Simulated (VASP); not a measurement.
# PbSe (Clausthalite) with r2SCAN: from relaxation to properties, part 3 of 4

Wanted: the relaxed cell of PbSe (Clausthalite) and its properties. Left out of this account: 1 further run (relaxation: a spoilt try). The start is a cell from a database of measured crystal structures.

VASP 6.6.1; r2SCAN; plane waves and PAW (Pb_d, Se).

So far, gap on the k-mesh (eV): step 2 (full relaxation (r2SCAN)) 0.667; step 3 (second relaxation) 0.667. The relaxed cell has a = 6.175 Å (conventional setting).

### 6. Density of states (r2SCAN)

Here the states are counted by energy and projected on the atoms. The mesh is finer than in the run before.

File INCAR:

```
SYSTEM = PbSe
PREC = Accurate
ENCUT = 400
EDIFF = 1E-06
NELM = 100
ISMEAR = -5
SIGMA = 0.05
LREAL = .FALSE.
ALGO = Normal
METAGGA = R2SCAN
LASPH = .TRUE.
NBANDS = 22
LORBIT = 11
LWAVE = .FALSE.
LCHARG = .FALSE.
KPAR = 2
NEDOS = 2001
```

File POSCAR:

```
PbSe
1.0
    0.0000000000      3.0873736665      3.0873736665
    3.0873736665      0.0000000000      3.0873736665
    3.0873736665      3.0873736665      0.0000000000
Pb Se
1 1
Direct
    0.0000000000      0.0000000000      0.0000000000
    0.5000000000      0.5000000000      0.5000000000
```

File KPOINTS:

```
Automatic mesh
0
Gamma
9 9 9
0 0 0
```

PAW data sets: Pb_d and Se (PBE family, release 64).

Run with:

```
mpirun -np 2 vasp_std
```

Output:

```text
[... set-up lines as in an earlier step ...]
 entering main loop
       N       E                     dE             d eps       ncg     rms          rms(c)
DAV:   1     0.932363298555E+02    0.93236E+02   -0.78798E+03  1560   0.770E+02
DAV:   2    -0.644417206124E+02   -0.15768E+03   -0.14921E+03  1626   0.254E+02
DAV:   3    -0.763943652433E+02   -0.11953E+02   -0.11870E+02  1924   0.752E+01
DAV:   4    -0.766816322245E+02   -0.28727E+00   -0.28709E+00  1806   0.121E+01
DAV:   5    -0.766925900215E+02   -0.10958E-01   -0.10957E-01  2180   0.237E+00    0.295E+00
DAV:   6    -0.719357437487E+02    0.47568E+01   -0.16004E+00  1846   0.181E+01    0.209E+00
DAV:   7    -0.719225684986E+02    0.13175E-01   -0.22223E-01  1816   0.316E+00    0.114E+00
DAV:   8    -0.719334431305E+02   -0.10875E-01   -0.13432E-02  1870   0.109E+00    0.577E-01
DAV:   9    -0.719378150713E+02   -0.43719E-02   -0.78058E-03  1738   0.799E-01    0.197E-01
DAV:  10    -0.719376707262E+02    0.14435E-03   -0.20870E-04  2080   0.146E-01    0.130E-01
DAV:  11    -0.719376923633E+02   -0.21637E-04   -0.90025E-04  2126   0.321E-01    0.514E-02
DAV:  12    -0.719376447492E+02    0.47614E-04   -0.12507E-04  2066   0.125E-01    0.125E-02
DAV:  13    -0.719376448264E+02   -0.77209E-07   -0.10245E-05  2198   0.299E-02    0.422E-03
DAV:  14    -0.719376448053E+02    0.21106E-07   -0.14643E-07  1094   0.263E-03
   1 F= -.71937645E+02 E0= -.71937645E+02  d E =0.000000E+00
```

The job ended after 87 s (2 MPI ranks of AMD EPYC 7R43, shared host; peak memory 0.28 GiB).

From OUTCAR (step 6):

```text
   k-points           NKPTS =     35   k-points in BZ     NKDIM =     35   number of bands    NBANDS=     22

   NELECT =      20.0000    total number of electrons

 E-fermi :   4.4557

 k-point     1 :       0.0000    0.0000    0.0000
  band No.  band energies     occupation
    ...
      6      -9.3282      2.00000
      7      -1.8044      2.00000
      8       2.6899      2.00000
      9       2.6899      2.00000
     10       2.6899      2.00000
     11       9.5734      0.00000
     12       9.5734      0.00000
     13       9.5734      0.00000
     14      11.6086      0.00000
     15      11.6086      0.00000
    ...

  Total        0.0159076      0.0159076      0.0159076      0.0000000      0.0000000      0.0000000
  in kB        0.4330301      0.4330301      0.4330301      0.0000000      0.0000000      0.0000000
  external PRESSURE =       0.4330301 kB  Pullay stress =       0.0000000 kB

  FREE ENERGIE OF THE ION-ELECTRON SYSTEM (eV)
  ---------------------------------------------------
  free  energy   TOTEN  =       -71.9376448053 eV

  energy  without entropy=      -71.9376448053  energy(sigma->0) =      -71.93764481

[... 7 parts as in an earlier step ...]

[... 10 further parts left out ...]
```

This step gave:

```yaml
scf_cycles: 14
irreducible_k_points: 35
free_energy_toten: -71.9376 eV
fermi_energy: 4.456 eV
pressure: 0.04330 GPa
valence_top_at_k: 0.4444, 0, 0
conduction_bottom_at_k: 0.4444, 0, 0
least_direct_gap_at_k: 0.4444, 0, 0
gap_on_the_k_mesh: 0.9511 eV
least_direct_gap_on_the_k_mesh: 0.9511 eV
```

The density of states has structure finer than the step of the table below, so its rows give means over 1 eV, whole bins alone (the curve runs from -12.0 to 8.84 eV). Peaks (eV: height): total -8.2: 2.37, -1.8: 2.27, -0.8: 2.30, 4.7: 3.12; Se p -8.2: 0.12, -1.8: 0.989, -0.8: 0.965, 4.7: 0.607; Pb p -2.8: 0.21, 2.4: 0.535, 4.7: 0.806; Pb s -8.1: 1.41, -0.8: 0.275; Se s -7.6: 0.109, -0.8: 0.0138, 2.1: 0.0772.

States under -12.0 eV and over 8.8 eV are left out. The density of states by energy, zero at the valence-band top; means over each step; values in states/eV/cell:

```
energy (eV)    total     Se p     Pb p     Pb s     Se s
        -10        0        0        0        0        0
         -9    0.126  0.00781   1.5e-4   0.0717  0.00179
         -8     1.65   0.0749  0.00305    0.973   0.0743
         -7    0.217  0.00766   5.0e-4    0.119   0.0354
         -6  0.00466   6.4e-5        0  0.00262  0.00106
         -5   0.0366  0.00983  0.00473   4.0e-4   2.2e-5
         -4    0.695    0.205   0.0846  0.00791  0.00171
         -3     1.63    0.573    0.172   0.0188  0.00557
         -2     2.04    0.849    0.145   0.0447  0.00744
         -1     1.45    0.599   0.0663    0.156  0.00858
          0    0.132   0.0505  0.00571   0.0220  0.00112
          1   0.0816  0.00601   0.0217  0.00107  0.00624
          2     1.04   0.0754    0.337  0.00845   0.0550
          3     1.38    0.141    0.490   0.0131   0.0272
          4     1.51    0.239    0.459   0.0152   0.0106
          5     1.69    0.376    0.421  0.00951  0.00368
          6    0.773    0.138    0.176  0.00315  0.00216
          7    0.833   0.0262    0.121  0.00326  0.00386
          8    0.887   0.0220   0.0848  0.00336  0.00366
```

The gap on this mesh is 0.95 eV, over the 0.67 eV of the band run, since this mesh misses a band edge. In the top eV of the valence band the largest shares in the PAW spheres are Se p 41 % and Pb s 13 %; in the lowest eV of the conduction band, Pb p 29 %, Se p 7 % and Se s 7 %. The rest lies in smaller channels or between the spheres.

### 7. Vibrations at Γ (r2SCAN)

Zone-centre modes test whether the atoms sit at a minimum within this cell. IBRION = 6 takes the force constants from differences of forces between displaced cells, so the forces must be tight.

File INCAR:

```
SYSTEM = PbSe
PREC = Accurate
ENCUT = 400
EDIFF = 1E-08
NELM = 100
ISMEAR = 0
SIGMA = 0.05
LREAL = .FALSE.
ALGO = Normal
METAGGA = R2SCAN
LASPH = .TRUE.
NBANDS = 16
LORBIT = 11
LWAVE = .FALSE.
LCHARG = .FALSE.
KPAR = 2
IBRION = 6
NFREE = 2
POTIM = 0.015
ISIF = 2
NSW = 1
```

POSCAR is that of step 6.

File KPOINTS:

```
Automatic mesh
0
Gamma
6 6 6
0 0 0
```

Run with:

```
mpirun -np 2 vasp_std
```

Output:

```text
[... set-up lines as in an earlier step ...]
 entering main loop
       N       E                     dE             d eps       ncg     rms          rms(c)
[... 12 cycles as in an earlier step ...]
DAV:  13    -0.719395610363E+02   -0.14496E-06   -0.82599E-06   760   0.358E-02    0.168E-03
DAV:  14    -0.719395609059E+02    0.13047E-06   -0.14082E-07   672   0.479E-03    0.981E-04
DAV:  15    -0.719395608609E+02    0.44991E-07   -0.10334E-08   528   0.152E-03    0.441E-04
DAV:  16    -0.719395608382E+02    0.22615E-07   -0.36815E-09   408   0.507E-04    0.910E-05
DAV:  17    -0.719395608430E+02   -0.47426E-08   -0.49606E-10   368   0.237E-04
   1 F= -.71939561E+02 E0= -.71939561E+02  d E =-.940495E-11
 Found     2 degrees of freedom:
 Finite differences POTIM= 0.01500 DOF=   2
 bond charge predicted
       N       E                     dE             d eps       ncg     rms          rms(c)
DAV:   1    -0.719321289454E+02    0.74319E-02   -0.16371E+00  1216   0.715E+00    0.870E-02
DAV:   2    -0.719395383861E+02   -0.74094E-02   -0.35906E-02  1256   0.182E+00    0.459E-02
DAV:   3    -0.719395399317E+02   -0.15456E-05   -0.29839E-04  1272   0.153E-01    0.320E-02
DAV:   4    -0.719395448394E+02   -0.49077E-05   -0.67952E-05  1304   0.117E-01    0.118E-02
DAV:   5    -0.719395495842E+02   -0.47449E-05   -0.85686E-06  1312   0.299E-02    0.517E-03
DAV:   6    -0.719395505780E+02   -0.99380E-06   -0.30231E-06  1080   0.138E-02    0.191E-03
DAV:   7    -0.719395504408E+02    0.13729E-06   -0.24194E-07  1320   0.579E-03    0.798E-04
DAV:   8    -0.719395503936E+02    0.47115E-07   -0.46970E-08  1248   0.291E-03    0.149E-04
DAV:   9    -0.719395504017E+02   -0.80893E-08   -0.13859E-09   680   0.328E-04
   2 F= -.71939550E+02 E0= -.71939550E+02  d E =-.830968E-11
[...]
3 F= -.71939550E+02 E0= -.71939550E+02  d E =-.830098E-11
[...]
4 F= -.71939549E+02 E0= -.71939549E+02  d E =-.830353E-11
 Finite differences progress:
  Degree of freedom:   2/  2
  Displacement:        1/  2
  Total:               3/  4
 bond charge predicted
       N       E                     dE             d eps       ncg     rms          rms(c)
DAV:   1    -0.719359316960E+02    0.36178E-02   -0.68456E-01   960   0.318E+00    0.166E-01
DAV:   2    -0.719395147135E+02   -0.35830E-02   -0.25703E-02  1184   0.100E+00    0.505E-02
DAV:   3    -0.719395178251E+02   -0.31117E-05   -0.35869E-04  1256   0.126E-01    0.308E-02
DAV:   4    -0.719395431639E+02   -0.25339E-04   -0.14827E-04  1168   0.722E-02    0.101E-02
DAV:   5    -0.719395485626E+02   -0.53987E-05   -0.27545E-05  1184   0.297E-02    0.926E-03
DAV:   6    -0.719395491805E+02   -0.61791E-06   -0.88172E-07  1232   0.734E-03    0.627E-03
DAV:   7    -0.719395494390E+02   -0.25850E-06   -0.50131E-07  1208   0.483E-03    0.153E-03
DAV:   8    -0.719395494486E+02   -0.96259E-08   -0.37992E-08  1264   0.133E-03
   5 F= -.71939549E+02 E0= -.71939549E+02  d E =-.830468E-11
 Finite differences progress:
  Degree of freedom:   2/  2
  Displacement:        2/  2
  Total:               4/  4
```

It took 3.6 min on 2 MPI ranks; peak memory 0.3 GiB.

Parts of OUTCAR (step 7):

```text
   NELECT =      20.0000    total number of electrons

 E-fermi :   4.7830

 k-point     1 :       0.0000    0.0000    0.0000
  band No.  band energies     occupation
    ...
      6      -9.3307      2.00000
      7      -1.8051      2.00000
      8       2.6876      2.00000
      9       2.6881      2.00000
     10       2.6881      2.00000
     11       9.5715      0.00000
     12       9.5715      0.00000
     13       9.5733      0.00000
     14      11.6080      0.00000
     15      11.6094      0.00000
    ...

  Total        0.0102586      0.0071891      0.0071891      0.0000000      0.0000000      0.0000000
  in kB        0.2792540      0.1956984      0.1956984      0.0000000      0.0000000      0.0000000
  external PRESSURE =       0.2235503 kB  Pullay stress =       0.0000000 kB

 POSITION                                       TOTAL-FORCE (eV/Angst)
 -----------------------------------------------------------------------------------
      0.00000      0.00000      0.00000        -0.001449      0.000000      0.000000
      3.07237      3.08737      3.08737         0.001449      0.000000      0.000000
 -----------------------------------------------------------------------------------
    total drift:                                0.000421      0.000000      0.000000

  FREE ENERGIE OF THE ION-ELECTRON SYSTEM (eV)
  ---------------------------------------------------
  free  energy   TOTEN  =       -71.9395494486 eV

  energy  without entropy=      -71.9395494486  energy(sigma->0) =      -71.93954945

 Eigenvectors and eigenvalues of the dynamical matrix
 ----------------------------------------------------

   1 f  =    0.641009 THz     4.027580 2PiTHz   21.381766 cm-1     2.651000 meV
             X         Y         Z           dx          dy          dz
      0.000000  0.000000  0.000000     0.000000    0.531214    0.000000
      3.087374  3.087374  3.087374     0.000000   -0.847238    0.000000

   2 f  =    0.641009 THz     4.027580 2PiTHz   21.381766 cm-1     2.651000 meV
             X         Y         Z           dx          dy          dz
      0.000000  0.000000  0.000000    -0.531214    0.000000    0.000000
      3.087374  3.087374  3.087374     0.847238    0.000000    0.000000

   3 f  =    0.641009 THz     4.027580 2PiTHz   21.381766 cm-1     2.651000 meV
             X         Y         Z           dx          dy          dz
      0.000000  0.000000  0.000000     0.000000    0.000000   -0.531214
      3.087374  3.087374  3.087374     0.000000    0.000000    0.847238

   4 f/i=    0.004472 THz     0.028099 2PiTHz    0.149171 cm-1     0.018495 meV
             X         Y         Z           dx          dy          dz
      0.000000  0.000000  0.000000     0.847238    0.000000    0.000000
      3.087374  3.087374  3.087374     0.531214    0.000000    0.000000

   5 f/i=    0.004472 THz     0.028099 2PiTHz    0.149171 cm-1     0.018495 meV
             X         Y         Z           dx          dy          dz
      0.000000  0.000000  0.000000     0.000000   -0.847238    0.000000
      3.087374  3.087374  3.087374     0.000000   -0.531214    0.000000

   6 f/i=    0.004472 THz     0.028099 2PiTHz    0.149171 cm-1     0.018495 meV
             X         Y         Z           dx          dy          dz
      0.000000  0.000000  0.000000     0.000000    0.000000    0.847238
      3.087374  3.087374  3.087374     0.000000    0.000000    0.531214

 ELASTIC MODULI CONTR FROM IONIC RELAXATION (kBar)
 Direction    XX          YY          ZZ          XY          YZ          ZX
 --------------------------------------------------------------------------------
 XX           0.0000      0.0000      0.0000      0.0000      0.0000      0.0000
 YY           0.0000      0.0000      0.0000      0.0000      0.0000      0.0000
 ZZ           0.0000      0.0000      0.0000      0.0000      0.0000      0.0000
 XY           0.0000      0.0000      0.0000      0.0000      0.0000      0.0000
 YZ           0.0000      0.0000      0.0000      0.0000      0.0000      0.0000
 ZX           0.0000      0.0000      0.0000      0.0000      0.0000      0.0000
 --------------------------------------------------------------------------------

[... 9 parts as in an earlier step ...]

[... 8 further parts left out ...]
```

The last energy, forces, stress and levels in OUTCAR belong to the last displaced cell, not to the cell of POSCAR.

Numbers from this step:

* bands: 16
* irreducible k-points: 16
* pressure of the cell: 0.01979 GPa
* largest force of the cell: 0 eV/Å

Transverse limit, no LO-TO splitting. Modes at Γ, with each element's share of the kinetic energy:

```csv
mode,frequency (cm⁻¹),symmetry,Pb %,Se %
1,-0.1,acoustic,72,28
2,-0.1,acoustic,72,28
3,-0.1,acoustic,72,28
4,21.4,T1u,28,72
5,21.4,T1u,28,72
6,21.4,T1u,28,72
```

Displacements in mode 4 (21.4 cm⁻¹), the largest set to 1:
```
Pb1  0.00  0.00 -0.39
Se2  0.00  0.00  1.00
```

The three acoustic modes lie within 0.1 cm⁻¹ of zero, and all others are real. By the characters of their eigenvectors the optical modes sort into (cm⁻¹) infrared active: T1u 21.

(Continued in part 4 of 4.)

[Lines on the potential files, build, host, timing and source positions are cut from VASP's logs without a mark.]

[Logs are printed without paths, hosts, clocks, repeated set-up lines and the standing remarks that a program may print on its own settings, such as how far it seeks lower states.]

[Hosts, paths, dates, database ids (printed as entryN), source tags and the programs' standing remarks are cut or masked in the printed files.]

[A measured line is paired with the nearest computed mode of its activity, which favours agreement.]

[In band tables of VASP the shares of atoms and orbitals are scaled to a sum of 1 inside the atoms' spheres.]
